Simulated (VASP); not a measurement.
Input of a VASP 6.6.1 run:

INCAR

```
SYSTEM = RbGaH2
PREC = Accurate ; ENCUT = 520
EDIFF = 1E-7 ; ISMEAR = -1
SIGMA = 0.05 ; LREAL = Auto
LASPH = .TRUE. ; NELM = 60
ALGO = Normal ; ISIF = 2
LWAVE = .FALSE. ; LCHARG = .TRUE.
GGA = CA ; LELF = .TRUE.
LVHAR = .TRUE. ; NBANDS = 118
```

KPOINTS

```
regular mesh
0
G
  1 1 1
  0 0 0
```

The input POSCAR:

```
RbGaH2
1.0
   -7.5281360000     -4.5286380000      0.0000000000
    7.5281360000     -4.5286380000      0.0000000000
    0.0000000000      0.0000000000      9.6420660000
Rb Ga H
8 8 16
Direct
    0.2312498431      0.5873406470      0.1151620410
    0.0407232517      0.2157997912      0.6422378772
    0.8741606183      0.7385759264      0.3540631230
    0.8317487663      0.4627463998      0.8617655179
    0.6826075071      0.0238521393      0.2043441727
    0.4843580881      0.6149349002      0.7061660852
    0.3835669792      0.2787734420      0.3084090069
    0.3352463798      0.9919959390      0.7848110561
    0.1358904621      0.5937328816      0.5080446452
    0.1206181967      0.1876201743      0.0237189830
    0.9681393882      0.8723919150      0.9658614658
    0.8309777729      0.4163067308      0.5032842546
    0.6792545134      0.1063238437      0.5752605303
    0.6413359174      0.6671590429      0.0400121717
    0.4528681377      0.3532020318      0.9789914319
    0.3378449727      0.9081587927      0.4328325485
    0.2648344773      0.5201035107      0.4582524119
    1.0208972913      0.2937584617      0.9871639543
    0.0882406594      0.7823301392     -0.0118543059
    0.7339033372      0.5242232783      0.5814728918
    0.0556074969      0.1957484295      0.1787894835
    0.1322923446      0.5773029023      0.6890328276
    0.6796221533      0.3746462602      0.3684168932
    0.9097079680      0.8436889694      0.7996211600
    0.7567003329      1.0064567135      0.4796793550
    0.5513227796      0.7620522351      0.9411261031
    0.5470151935      0.2384527552      0.0605264473
    0.2230992295      0.0077869663      0.4695674143
    0.5633438599      0.6687484381      0.2135953021
    0.6626628137     -0.0059090612      0.7160498590
    0.3488800200      0.8896380510      0.2695272984
    0.4761179900      0.3543082883      0.8148461129
```

Potentials or basis: VASP PAW LDA potentials, release 64 (Rb_sv, Ga_d, H).

Run with:

```bash
$ cat potpaw_LDA.64/Rb_sv/POTCAR potpaw_LDA.64/Ga_d/POTCAR potpaw_LDA.64/H/POTCAR > POTCAR
$ mpirun -np 1 vasp_gam > vasp.out
```

Q: Predict the band gap on the k mesh.

A: 1.52 eV, direct.

Q: What does it give for the largest force?

A: 1.976 eV/Å.

Forces in eV/Å, atoms in the order of the input:
```
Rb   0.044 -0.123  0.308
Rb  -0.778 -0.111  0.504
Rb   0.364 -0.395 -0.259
Rb  -0.119 -0.088 -0.233
Rb   0.063 -0.414 -0.115
Rb   0.218 -0.478 -0.402
Rb   0.174  0.034  0.007
Rb  -0.030  0.188 -0.035
Ga   0.466 -1.101  0.422
Ga  -0.857  0.124 -0.022
Ga   1.283  0.599 -0.159
Ga   0.957  1.713 -0.234
Ga   0.512  1.401 -0.701
Ga  -0.048 -0.161  0.445
Ga   0.248  0.223  0.918
Ga  -0.355  0.109  1.186
H   -0.423  0.391  0.067
H    0.517  0.003 -0.907
H   -0.367  0.013  0.058
H   -0.564 -0.171  0.040
H   -0.314 -0.204  0.584
H   -0.258 -0.174 -0.542
H   -0.869 -1.003  0.353
H   -0.313 -0.100  0.267
H   -0.319 -0.198 -0.200
H    0.095  0.033  0.629
H    0.659  0.063 -0.668
H    0.117  0.013  0.028
H   -0.236 -0.300 -0.891
H    0.397 -0.094 -0.070
H    0.215 -0.059 -0.172
H   -0.477  0.270 -0.205
```

Caveat: the k mesh is coarse (spacing up to 0.81 Å⁻¹), so the values aren't converged; an odd mesh through Γ misses points on the zone boundary, where band edges often lie; forces of over 1 eV/Å show positions far from the minimum, so gaps and moduli don't describe the material at rest.

Run time: the LDA single point behind this (32 atoms in its input) needed 6.1 min (wall time) on one MPI rank of AMD EPYC 7571. The host was shared, so the time is rough.
